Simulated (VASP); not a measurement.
# Sn2Ir (Fm-3m) in VASP: single point with PBEsol

Aim: the single point of Sn2Ir with PBEsol.

All numbers are computed with VASP 6.6.1; they aren't measurements. Logs are shortened: lines on timing, memory, paths and dates and some standing lists are left out, and cuts for length are marked.

## Step 1: The cell of the first run

Symmetry: Fm-3m, No. 225, cubic system. Conventional cell: a = 6.461 Å, b = 6.461 Å, c = 6.461 Å, α = 90.00°, β = 90.00°, γ = 90.00°. Around Sn (site symmetry -43m) lie 4 Ir at 2.80 Å. Around Ir (site symmetry m-3m) lie 8 Sn at 2.80 Å.

## Step 2: Single point, PBEsol (functional PBEsol, strained and moved within the space group)

INCAR reads:

```
PREC = Accurate
ENCUT = 520
EDIFF = 1E-7
ISMEAR = 0
SIGMA = 0.1
LREAL = False
LASPH = True
NELM = 100
ALGO = Normal
ISIF = 2
LWAVE = False
LCHARG = False
GGA = PS
NBANDS = 26
```

KPOINTS reads:

```
regular mesh
0
Gamma
  12 12 12
```

POSCAR reads:

```
Sn2Ir
1.0
    0.0000000000      3.2307004300      3.2307004300
    3.2307004300      0.0000000000      3.2307004300
    3.2307004300      3.2307004300      0.0000000000
Sn Ir
2 1
Direct
    0.2500000000      0.2500000000      0.2500000000
    0.7500000000      0.7500000000      0.7500000000
    0.0000000000      0.0000000000      0.0000000000
```

Potentials or basis: VASP PAW PBE potentials, release 64 (Sn_d, Ir).

Started as:

```
$ cat potpaw_PBE.64/Sn_d/POTCAR potpaw_PBE.64/Ir/POTCAR > POTCAR
$ mpirun -np 1 vasp_std > vasp.out
```

OUTCAR:

```text
PREC = Accurate
   ENCUT = 520
   EDIFF = 1E-7
   ISMEAR = 0
   LREAL = False
   LASPH = True
   NELM = 100
   ISIF = 2
   GGA = PS

 ion  position               nearest neighbor table
   1  0.250  0.250  0.250-   3 2.80   3 2.80   3 2.80   3 2.80   2 3.23   2 3.23   2 3.23   2 3.23
                             2 3.23   2 3.23
   2  0.750  0.750  0.750-   3 2.80   3 2.80   3 2.80   3 2.80   1 3.23   1 3.23   1 3.23   1 3.23
                             1 3.23   1 3.23
   3  0.000  0.000  0.000-   2 2.80   2 2.80   2 2.80   1 2.80   1 2.80   1 2.80   2 2.80   1 2.80

  LATTYP: Found a face centered cubic cell.
 ALAT       =     6.4614008600

  Lattice vectors:

 A1 = (   0.0000000000,   3.2307004300,   3.2307004300)
 A2 = (   3.2307004300,   0.0000000000,   3.2307004300)
 A3 = (   3.2307004300,   3.2307004300,   0.0000000000)

Analysis of symmetry for initial positions (statically):
=====================================================================
 Subroutine PRICEL returns:
 Original cell was already a primitive cell.

 Routine SETGRP: Setting up the symmetry group for a
 face centered cubic supercell.

 Subroutine GETGRP returns: Found 48 space group operations
 (whereof 48 operations were pure point group operations)
 out of a pool of 48 trial point group operations.

The static configuration has the point symmetry O_h .

Analysis of symmetry for dynamics (positions and initial velocities):
=====================================================================
 Subroutine PRICEL returns:
 Original cell was already a primitive cell.

 Routine SETGRP: Setting up the symmetry group for a
 face centered cubic supercell.

 Subroutine GETGRP returns: Found 48 space group operations
 (whereof 48 operations were pure point group operations)
 out of a pool of 48 trial point group operations.

The dynamic configuration has the point symmetry O_h .

 Subroutine INISYM returns: Found 48 space group operations
 (whereof 48 operations are pure point group operations),
 and found     1 'primitive' translations

----------------------------------------------------------------------------------------

                                     Primitive cell

  volume of cell :      67.4404

  direct lattice vectors                    reciprocal lattice vectors
     0.000000000  3.230700430  3.230700430    -0.154765201  0.154765201  0.154765201
     3.230700430  0.000000000  3.230700430     0.154765201 -0.154765201  0.154765201
     3.230700430  3.230700430  0.000000000     0.154765201  0.154765201 -0.154765201

  length of vectors
     4.568900364  4.568900364  4.568900364     0.268061191  0.268061191  0.268061191

  position of ions in fractional coordinates (direct lattice)
     0.250000000  0.250000000  0.250000000
     0.750000000  0.750000000  0.750000000
     0.000000000  0.000000000  0.000000000

  ion indices of the primitive-cell ions
   primitive index   ion index
                 1           1
                 2           2
                 3           3

----------------------------------------------------------------------------------------

 KPOINTS: regular mesh

Automatic generation of k-mesh.
 Grid dimensions read from file:
 generate k-points for:   12   12   12

 Generating k-lattice:

  Cartesian coordinates                     Fractional coordinates (reciprocal lattice)
    -0.012897100  0.012897100  0.012897100     0.083333333  0.000000000  0.000000000
     0.012897100 -0.012897100  0.012897100     0.000000000  0.083333333  0.000000000
     0.012897100  0.012897100 -0.012897100     0.000000000  0.000000000  0.083333333

  Length of vectors
     0.022338433  0.022338433  0.022338433

  Shift w.r.t. Gamma in fractional coordinates (k-lattice)
     0.000000000  0.000000000  0.000000000

 Subroutine IBZKPT returns following result:
 ===========================================

 Found     72 irreducible k-points:

 Following reciprocal coordinates:
            Coordinates               Weight
  0.000000  0.000000  0.000000      1.000000
  0.083333  0.000000  0.000000      8.000000
  0.166667  0.000000  0.000000      8.000000
  0.250000  0.000000  0.000000      8.000000
  0.333333  0.000000  0.000000      8.000000
  0.416667  0.000000  0.000000      8.000000
[... 16 lines left out ...]
  0.500000  0.166667  0.000000     24.000000
 -0.416667  0.166667  0.000000     24.000000
 [... further k-points ...]
   k-points           NKPTS =     72   k-points in BZ     NKDIM =     72   number of bands    NBANDS=     26
   number of dos      NEDOS =    301   number of ions     NIONS =      3
   total plane-waves  NPLWV =  46656
   dimension x,y,z NGX =    36 NGY =   36 NGZ =   36
   dimension x,y,z NGXF=    72 NGYF=   72 NGZF=   72
   ions per type =               2   1
   NGX,Y,Z   is equivalent  to a cutoff of  13.10, 13.10, 13.10 a.u.
   NGXF,Y,Z  is equivalent  to a cutoff of  26.20, 26.20, 26.20 a.u.
 SYSTEM =  unknown system
   PREC   = accura    normal or accurate (medium, high low for compatibility)
   ISTART =      0    job   : 0-new  1-cont  2-samecut
   ICHARG =      2    charge: 1-file 2-atom 10-const
   ISPIN  =      1    spin polarized calculation?
   LNONCOLLINEAR =      F non collinear calculations
   LSORBIT =      F    spin-orbit coupling
   LASPH  =      T    aspherical Exc in radial PAW
   ENCUT  =  520.0 eV  38.22 Ry    6.18 a.u.   8.50  8.50  8.50*2*pi/ulx,y,z
   NELM   =    100;   NELMIN=  2; NELMDL= -5     # of ELM steps
   EDIFF  = 0.1E-06   stopping-criterion for ELM
   LREAL  =      F    real-space projection
   EDIFFG = 0.1E-05   stopping-criterion for IOM
   NSW    =      0    number of steps for IOM
   IBRION =     -1    ionic relax: 0-MD 1-quasi-New 2-CG
   NFREE  =      0    steps in history (QN), initial steepest desc. (CG)
   ISIF   =      2    stress and relaxation
   ISYM   =      2    0-nonsym 1-usesym 2-fastsym
   POTIM  = 0.5000    time-step for ionic-motion
   TEBEG  =    0.0;   TEEND  =   0.0 temperature during run
   PSTRESS=    0.0 pullay stress
   NELECT =      37.0000    total number of electrons
   NUPDOWN=      -1.0000    fix difference up-down
   EMIN   =  10.00;   EMAX   =-10.00  energy-range for DOS
   EFERMI =   0.00;   METHOD = LEGACY
   ISMEAR =     0;   SIGMA  =   0.10  broadening in eV -4-tet -1-fermi 0-gaus
   EFERMI_NEDOS =   21; number of points for ismear=-14 and -15
   IALGO  =     38    algorithm
   IMIX   =      4    mixing-type and parameters
     AMIX     =   0.40;   BMIX     =  1.00
     AMIX_MAG =   1.60;   BMIX_MAG =  1.00
  volume/ion in A,a.u.               =      22.48       151.70
  Fermi-wavevector in a.u.,A,eV,Ry     =   1.340197  2.532606 24.437814  1.796129
  Thomas-Fermi vector in A             =   2.468529
   LORBIT       =      0    0 simple, 1 ext, 2 COOP (PROOUT), +10 PAW based schemes
   GGA     = PS    functional components
   LHFCALC =     F    Hartree Fock is set to
   AEXX    =    0.0000 exact exchange contribution
   IVDW    =     0    specifies the selected vdW correction
   LEPSILON=     F    determine dielectric tensor
   LRPA    =     F    only Hartree local field effects (RPA)
 non-spin polarized calculation
 Gauss-broadening in eV      SIGMA  =   0.10
  energy-cutoff  :      520.00
  volume of cell :       67.44
 maximum number of plane-waves:      1853
 NGX is ok and might be reduce to    36
   NGX = 17   NGY = 17   NGZ = 17

 number of electron      37.0000009 magnetization

 Free energy of the ion-electron system (eV)
  ---------------------------------------------------
  ext. energy  EPLUGINS =         0.00000000
  ---------------------------------------------------
  free energy    TOTEN  =       -19.18280012 eV

  energy without entropy =      -19.17418671  energy(sigma->0) =      -19.17849341

 E-fermi :   8.0547     XC(G=0): -11.2041

 val. band max:        8.0521187665   @ k =   0.3333   0.1667   0.0000
 cond. band min:       8.0747340739   @ k =   0.5000   0.0000   0.0000
 fundamental gap:      0.0226153073
 Fermi energy:         8.0546698197

 k-point     1 :       0.0000    0.0000    0.0000
  band No.  band energies     occupation
      1     -13.2550      2.00000
      2     -13.2550      2.00000
      3     -13.1564      2.00000
      4     -13.1564      2.00000
      5     -13.1564      2.00000
      6     -13.0205      2.00000
[... 18 lines left out ...]
     25      12.6541      0.00000
     26      12.6541      0.00000

 k-point     2 :       0.0833    0.0000    0.0000
  band No.  band energies     occupation
      1     -13.2491      2.00000
      2     -13.2491      2.00000
      3     -13.1557      2.00000
      4     -13.1540      2.00000
      5     -13.1540      2.00000
      6     -13.0226      2.00000
[... 18 lines left out ...]
     25      12.9668      0.00000
     26      12.9668      0.00000

 k-point     3 :       0.1667    0.0000    0.0000
  band No.  band energies     occupation
      1     -13.2320      2.00000
      2     -13.2320      2.00000
      3     -13.1525      2.00000
      4     -13.1470      2.00000
      5     -13.1470      2.00000
      6     -13.0289      2.00000
[... 18 lines left out ...]
     25      13.6841      0.00000
     26      13.6841      0.00000

 k-point     4 :       0.2500    0.0000    0.0000
  band No.  band energies     occupation
      1     -13.2049      2.00000
      2     -13.2049      2.00000
      3     -13.1455      2.00000
      4     -13.1357      2.00000
      5     -13.1357      2.00000
      6     -13.0392      2.00000
[... 18 lines left out ...]
     25      14.5473      0.00000
     26      14.5473      0.00000
[... 496 lines left out ...]
      1     -13.1979      2.00000
      2     -13.1501      2.00000
      3     -13.1027      2.00000
      4     -13.1026      2.00000
      5     -13.1012      2.00000
      6     -13.0749      2.00000
[... 18 lines left out ...]
     25      16.9935      0.00000
     26      17.1510      0.00000

 k-point    23 :       0.5000    0.1667    0.0000
  band No.  band energies     occupation
      1     -13.1632      2.00000
      2     -13.1345      2.00000
      3     -13.1102      2.00000
      4     -13.0935      2.00000
      5     -13.0893      2.00000
      6     -13.0832      2.00000
[... 18 lines left out ...]
     25      16.9837      0.00000
     26      17.2667      0.00000

 k-point    24 :      -0.4167    0.1667    0.0000
  band No.  band energies     occupation
      1     -13.1470      2.00000
      2     -13.1232      2.00000
      3     -13.1184      2.00000
      4     -13.1079      2.00000
      5     -13.1001      2.00000
      6     -13.0712      2.00000
[... 18 lines left out ...]
     25      15.9614      0.00000
     26      16.5430      0.00000

 [... further k-points ...]
[... 5 lines left out ...]
  --------------------------------------------------------------------------------------
  -------------------------------------------------------------------------------------
  Total       -2.4756773     -2.4756773     -2.4756773      0.0000000      0.0000000     -0.0000000
  in kB      -58.8145189    -58.8145189    -58.8145189      0.0000000      0.0000000     -0.0000000
  external PRESSURE =     -58.8145189 kB  Pullay stress =       0.0000000 kB

 VOLUME and BASIS-vectors are now :
 -----------------------------------------------------------------------------
  energy-cutoff  :      520.00
  volume of cell :       67.44
      direct lattice vectors                 reciprocal lattice vectors
     0.000000000  3.230700430  3.230700430    -0.154765201  0.154765201  0.154765201
     3.230700430  0.000000000  3.230700430     0.154765201 -0.154765201  0.154765201
     3.230700430  3.230700430  0.000000000     0.154765201  0.154765201 -0.154765201

 POSITION                                       TOTAL-FORCE (eV/Angst)
 -----------------------------------------------------------------------------------
      1.61535      1.61535      1.61535         0.000000      0.000000     -0.000000
      4.84605      4.84605      4.84605        -0.000000     -0.000000     -0.000000
      0.00000      0.00000      0.00000         0.000000      0.000000      0.000000
 -----------------------------------------------------------------------------------
    total drift:                                0.000000      0.000000      0.000000

  FREE ENERGIE OF THE ION-ELECTRON SYSTEM (eV)
  ---------------------------------------------------
  free  energy   TOTEN  =       -19.1828001226 eV

  energy  without entropy=      -19.1741867071  energy(sigma->0) =      -19.17849341
```

It took 2 min on 1 thread of AMD EPYC 7R43 (Zen 3), shared host; peak memory 0.23 GiB.

Results:

```yaml
Free_energy: -19.1828 eV
Pressure: -5.9 GPa
Band_gap_on_the_k_mesh: none (metal or under the smearing width)
```

Levels at points of the mesh, in eV from the Fermi level:
```
           k point  band 16  band 17  band 18  band 19  band 20  band 21  band 22  band 23
(0.00, 0.00, 0.00)    -1.92    -1.92     3.48     3.48     3.48     3.74     3.74     3.74
(0.50, 0.00, 0.00)    -1.85    -1.85     0.02     0.02     1.26     2.26     3.99     3.99
(0.50, 0.50, 0.00)    -2.27    -2.27    -1.99    -1.75     1.11     3.28     7.78     7.78
```

Caveat: the PAW data sets were made with another functional, which shifts forces and pressure a little.
